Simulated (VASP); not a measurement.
# GdPd3 with r2SCAN + rVV10 + U: from relaxation to properties, part 8 of 23

Aim: relax GdPd3 with r2SCAN + rVV10 + U, compute its properties on that cell and hold them against experiment. The start is a cell from a database of measured crystal structures.

VASP 6.6.1, plane waves and PAW; the level of theory is named at each step.

So far. Step 4 (Magnetic order: antiferromagnetic, q = (1/2, 1/2, 1/2)): The energy lies -7.0 meV an atom from the first pattern. The run ends antiferromagnetic with a largest moment of 6.86 μB, and the mesh shows no gap.

The database entry behind the starting cell differs from later determinations by our own check (about 0.3 % short), so it need not match the best structure at ambient conditions.

## (5) Magnetic order: antiferromagnetic, q = (1/2, 1/2, 0) (continued)

Level of this step: r2SCAN with rVV10, DFT+U (Gd f 5 eV), spin-polarised from an antiferromagnetic start; plane waves and PAW (Gd, Pd) (VASP).

Parts of OUTCAR (step 5):

```text
   k-points           NKPTS =     40   k-points in BZ     NKDIM =     40   number of bands    NBANDS=     63

   ENCUT  =  450.0 eV  33.07 Ry    5.75 a.u.  14.11  9.98  7.06*2*pi/ulx,y,z

   NELECT =      96.0000    total number of electrons

atom =   1  type =  1  l = 3

 onsite density matrix

spin component  1

  0.9918  0.0000 -0.0001 -0.0000 -0.0000 -0.0000  0.0000
  0.0000  0.9927  0.0000  0.0000 -0.0000 -0.0000 -0.0000
 -0.0001  0.0000  0.9919  0.0000 -0.0000 -0.0000  0.0000
 -0.0000  0.0000  0.0000  0.9918 -0.0000 -0.0000 -0.0000
 -0.0000 -0.0000 -0.0000 -0.0000  0.9919 -0.0000  0.0001
 -0.0000 -0.0000 -0.0000 -0.0000 -0.0000  0.9920  0.0000
  0.0000 -0.0000  0.0000 -0.0000  0.0001  0.0000  0.9918

spin component  2

  0.0056 -0.0000 -0.0014 -0.0000 -0.0000  0.0000 -0.0000
 -0.0000  0.0060 -0.0000  0.0000  0.0000 -0.0000 -0.0000
 -0.0014 -0.0000  0.0062  0.0000 -0.0000  0.0000  0.0000
 -0.0000  0.0000  0.0000  0.0045 -0.0000  0.0000 -0.0000
 -0.0000  0.0000 -0.0000 -0.0000  0.0062  0.0000  0.0014
  0.0000 -0.0000  0.0000  0.0000  0.0000  0.0072 -0.0000
 -0.0000 -0.0000  0.0000 -0.0000  0.0014 -0.0000  0.0056

 occupancies and eigenvectors

  o =  0.0045  v =  0.0000  0.0000  0.0000  0.0000  0.0000  0.0000  0.0000  0.7899 -0.0000  0.6132 -0.0000  0.0001 -0.0000 -0.0001      0.0000  0.0000  0.0000  0.0000  0.0000  0.0000  0.0000  0.0000  0.0000  0.0000  0.0000  0.0000  0.0000  0.0000
  o =  0.0045  v =  0.0000  0.0000  0.0000  0.0000  0.0000  0.0000  0.0000  0.0001 -0.0000  0.0001 -0.0000 -0.6132  0.0000  0.7899      0.0000  0.0000  0.0000  0.0000  0.0000  0.0000  0.0000  0.0000  0.0000  0.0000  0.0000  0.0000  0.0000  0.0000
  o =  0.0045  v =  0.0000  0.0000  0.0000  0.0000  0.0000  0.0000  0.0000 -0.0000  0.0000 -0.0000 -1.0000  0.0000  0.0000 -0.0000      0.0000  0.0000  0.0000  0.0000  0.0000  0.0000  0.0000  0.0000  0.0000  0.0000  0.0000  0.0000  0.0000  0.0000
  o =  0.0060  v =  0.0000  0.0000  0.0000  0.0000  0.0000  0.0000  0.0000  0.0000  1.0000 -0.0000  0.0000 -0.0000 -0.0000 -0.0000      0.0000  0.0000  0.0000  0.0000  0.0000  0.0000  0.0000  0.0000  0.0000  0.0000  0.0000  0.0000  0.0000  0.0000
  o =  0.0072  v =  0.0000  0.0000  0.0000  0.0000  0.0000  0.0000  0.0000 -0.0000 -0.0000  0.0000 -0.0000 -0.0000 -1.0000  0.0000      0.0000  0.0000  0.0000  0.0000  0.0000  0.0000  0.0000  0.0000  0.0000  0.0000  0.0000  0.0000  0.0000  0.0000
  o =  0.0073  v =  0.0000  0.0000  0.0000  0.0000  0.0000  0.0000  0.0000  0.6132 -0.0000 -0.7899 -0.0000  0.0002 -0.0000  0.0002      0.0000  0.0000  0.0000  0.0000  0.0000  0.0000  0.0000  0.0000  0.0000  0.0000  0.0000  0.0000  0.0000  0.0000
  o =  0.0073  v =  0.0000  0.0000  0.0000  0.0000  0.0000  0.0000  0.0000 -0.0002  0.0000  0.0002 -0.0000  0.7899  0.0000  0.6132      0.0000  0.0000  0.0000  0.0000  0.0000  0.0000  0.0000  0.0000  0.0000  0.0000  0.0000  0.0000  0.0000  0.0000
  o =  0.9917  v =  0.8416  0.0000  0.5400  0.0000  0.0001  0.0000 -0.0001  0.0000  0.0000  0.0000  0.0000  0.0000  0.0000  0.0000      0.0000  0.0000  0.0000  0.0000  0.0000  0.0000  0.0000  0.0000  0.0000  0.0000  0.0000  0.0000  0.0000  0.0000
  o =  0.9917  v =  0.0001 -0.0000  0.0001 -0.0000 -0.5400  0.0000  0.8416  0.0000  0.0000  0.0000  0.0000  0.0000  0.0000  0.0000      0.0000  0.0000  0.0000  0.0000  0.0000  0.0000  0.0000  0.0000  0.0000  0.0000  0.0000  0.0000  0.0000  0.0000
  o =  0.9918  v = -0.0000  0.0000  0.0000 -1.0000 -0.0000 -0.0000 -0.0000  0.0000  0.0000  0.0000  0.0000  0.0000  0.0000  0.0000      0.0000  0.0000  0.0000  0.0000  0.0000  0.0000  0.0000  0.0000  0.0000  0.0000  0.0000  0.0000  0.0000  0.0000
  o =  0.9919  v =  0.0000 -0.0000 -0.0000  0.0000 -0.8416 -0.0000 -0.5400  0.0000  0.0000  0.0000  0.0000  0.0000  0.0000  0.0000      0.0000  0.0000  0.0000  0.0000  0.0000  0.0000  0.0000  0.0000  0.0000  0.0000  0.0000  0.0000  0.0000  0.0000
[...]
o =  0.9917  v =  0.0000  0.0000  0.0000  0.0000  0.0000  0.0000  0.0000  0.0002  0.0000  0.0001 -0.0000 -0.5400  0.0000  0.8416      0.0000  0.0000  0.0000  0.0000  0.0000  0.0000  0.0000  0.0000  0.0000  0.0000  0.0000  0.0000  0.0000  0.0000
  o =  0.9917  v =  0.0000  0.0000  0.0000  0.0000  0.0000  0.0000  0.0000  0.8416  0.0000  0.5400  0.0000  0.0001  0.0000 -0.0002      0.0000  0.0000  0.0000  0.0000  0.0000  0.0000  0.0000  0.0000  0.0000  0.0000  0.0000  0.0000  0.0000  0.0000
  o =  0.9918  v =  0.0000  0.0000  0.0000  0.0000  0.0000  0.0000  0.0000 -0.0000  0.0000 -0.0000  1.0000 -0.0000  0.0000  0.0000      0.0000  0.0000  0.0000  0.0000  0.0000  0.0000  0.0000  0.0000  0.0000  0.0000  0.0000  0.0000  0.0000  0.0000
  o =  0.9919  v =  0.0000  0.0000  0.0000  0.0000  0.0000  0.0000  0.0000 -0.0001  0.0000  0.0001  0.0000  0.8416  0.0000  0.5400      0.0000  0.0000  0.0000  0.0000  0.0000  0.0000  0.0000  0.0000  0.0000  0.0000  0.0000  0.0000  0.0000  0.0000
  o =  0.9919  v =  0.0000  0.0000  0.0000  0.0000  0.0000  0.0000  0.0000  0.5400 -0.0000 -0.8416 -0.0000  0.0001 -0.0000  0.0001      0.0000  0.0000  0.0000  0.0000  0.0000  0.0000  0.0000  0.0000  0.0000  0.0000  0.0000  0.0000  0.0000  0.0000
  o =  0.9920  v =  0.0000  0.0000  0.0000  0.0000  0.0000  0.0000  0.0000 -0.0000 -0.0000 -0.0000 -0.0000 -0.0000  1.0000 -0.0000      0.0000  0.0000  0.0000  0.0000  0.0000  0.0000  0.0000  0.0000  0.0000  0.0000  0.0000  0.0000  0.0000  0.0000
  o =  0.9927  v =  0.0000  0.0000  0.0000  0.0000  0.0000  0.0000  0.0000  0.0000  1.0000 -0.0000 -0.0000  0.0000  0.0000 -0.0000      0.0000  0.0000  0.0000  0.0000  0.0000  0.0000  0.0000  0.0000  0.0000  0.0000  0.0000  0.0000  0.0000  0.0000

 E-fermi :   7.7662

 spin component 1
 k-point     1 :       0.0000    0.0000    0.0000
  band No.  band energies     occupation
    ...
     44       6.9916      1.00000
     45       7.1815      1.00014
     46       7.6819      0.82401
     47       7.6819      0.82401
     48       7.6919      0.79139
     49      10.0612     -0.00000
     50      10.0612     -0.00000
     51      11.0783     -0.00000
     52      11.0783     -0.00000
     53      11.5853     -0.00000
    ...

 k-point     2 :       0.1667    0.0000    0.0000
  band No.  band energies     occupation
    ...
     44       7.0782      1.00001
     45       7.1590      1.00008
     46       7.4153      1.01625
     47       7.4536      1.02478
     48       7.6250      0.96183
     49      10.0119     -0.00000
     50      10.1738     -0.00000
     51      10.8169     -0.00000
     52      10.8262     -0.00000
     53      11.0688     -0.00000
    ...

  Total        2.3795371      2.3795371      2.3297070      0.0000000      0.0000000     -0.0000000
  in kB       28.0667794     28.0667794     27.4790307      0.0000000      0.0000000     -0.0000000
  external PRESSURE =      27.8708632 kB  Pullay stress =       0.0000000 kB

 POSITION                                       TOTAL-FORCE (eV/Angst)
 -----------------------------------------------------------------------------------
      0.00000      0.00000      0.00000        -0.000000      0.000000     -0.000000
      4.08000      0.00000      0.00000        -0.000000     -0.000000      0.000000
      8.16000      2.04000      2.04000        -0.000000      0.000000      0.000000
      4.08000      2.04000      2.04000        -0.000000      0.000000     -0.000000
      2.04000      0.00000      2.04000        -0.000000      0.000000     -0.000000
      6.12000      0.00000      2.04000        -0.000000      0.000000     -0.000000
      2.04000      2.04000      0.00000         0.000000     -0.000000     -0.000000
      6.12000      2.04000      0.00000        -0.000000      0.000000     -0.000000
 -----------------------------------------------------------------------------------
    total drift:                                0.000000      0.000000      0.000000

  FREE ENERGIE OF THE ION-ELECTRON SYSTEM (eV)
  ---------------------------------------------------
  free  energy   TOTEN  =      -223.4833479898 eV

  energy  without entropy=     -223.4827050980  energy(sigma->0) =     -223.48313369

 magnetization (x)
# of ion       s       p       d       f       tot
--------------------------------------------------
    1        0.000  -0.122   0.086   6.897   6.862
    2       -0.000   0.122  -0.086  -6.897  -6.862
    3        0.000   0.000   0.000   0.000   0.000
    4        0.000   0.000   0.000   0.000   0.000
    5        0.000   0.000   0.000   0.000   0.000
    6        0.000   0.000   0.000   0.000   0.000
    7        0.000   0.000   0.000   0.000   0.000
    8        0.000   0.000   0.000   0.000   0.000
--------------------------------------------------
tot          0.000   0.000   0.000   0.000   0.000

[... 1 part as in an earlier step ...]

[... 14 further parts left out ...]
```

This step gave:

| Quantity | Value |
| --- | --- |
| SCF cycles | 22 |
| irreducible k-points | 40 |
| symmetry operations | 16 |
| free energy (TOTEN) | -223.4833 eV |
| energy at zero smearing | -223.4831 eV |
| Fermi energy | 7.766 eV |
| pressure | 2.787 GPa |

The energy lies -3.8 meV an atom from the first pattern. The run ends antiferromagnetic with a largest moment of 6.86 μB, and the mesh shows no gap.

## (6) The orders side by side

This step: collinear orders at r2SCAN, DFT+U (Gd f 5 eV); plane waves and PAW (VASP 6.6.1).

Derived from the runs above.

Patterns, by row:

```tsv
start	atoms	energy less that of the first (meV/atom)	largest site moment (μB)	end state
ferromagnetic	4	0	6.89	ferromagnetic
antiferromagnetic, q = (0, 0, 1/2)	8	4.6	6.86	antiferromagnetic
antiferromagnetic, q = (1/2, 1/2, 1/2)	8	-7	6.86	antiferromagnetic
antiferromagnetic, q = (1/2, 1/2, 0)	8	-3.8	6.86	antiferromagnetic
```

The session goes on in the lowest magnetic state found: antiferromagnetic, q = (1/2, 1/2, 1/2). The next one lies 3.2 meV an atom higher.

Wall times in the study that this comes from, which may hold more runs than are used here (VASP, r2SCAN+U+rVV10, spin-polarised, GdPd3, cutoff 450 eV), all on 8 MPI ranks of Intel Xeon 6975P-C (Granite Rapids), shared host:

| run | atoms | k-mesh | runs | wall time |
| --- | --- | --- | --- | --- |
| SCF | 4 | 6×6×6 | 1 | 52 s |
| SCF | 8 | 6×6×3 | 1 | 2.7 min |
| SCF | 8 | 6×6×6 | 2 | 4.2 to 5.2 min each |
| cell relaxation | 8 | 7×7×7 | 2 | 5.6 to 14 min each |
| SCF | 8 | 7×7×7 | 8 | 2.9 to 8.9 min each |
| SCF and bands | 8 | 7×7×7 | 1 | 17 min |
| SCF and DOS | 8 | 10×10×10 | 1 | 11 min |
| finite displacements | 8 | 7×7×7 | 1 | 44 min |

(Continued in part 9 of 23.)

[Lines on the potential files, build, host, timing and source positions are cut from VASP's logs without a mark.]

[Logs are printed without paths, hosts, clocks, repeated set-up lines and the standing remarks that a program may print on its own settings, such as how far it seeks lower states.]

[Hosts, paths, dates, database ids (printed as entryN), source tags and the programs' standing remarks are cut or masked in the printed files.]

[A measured line is paired with the nearest computed mode of its activity, which favours agreement.]

[In band tables of VASP the shares of atoms and orbitals are scaled to a sum of 1 inside the atoms' spheres.]
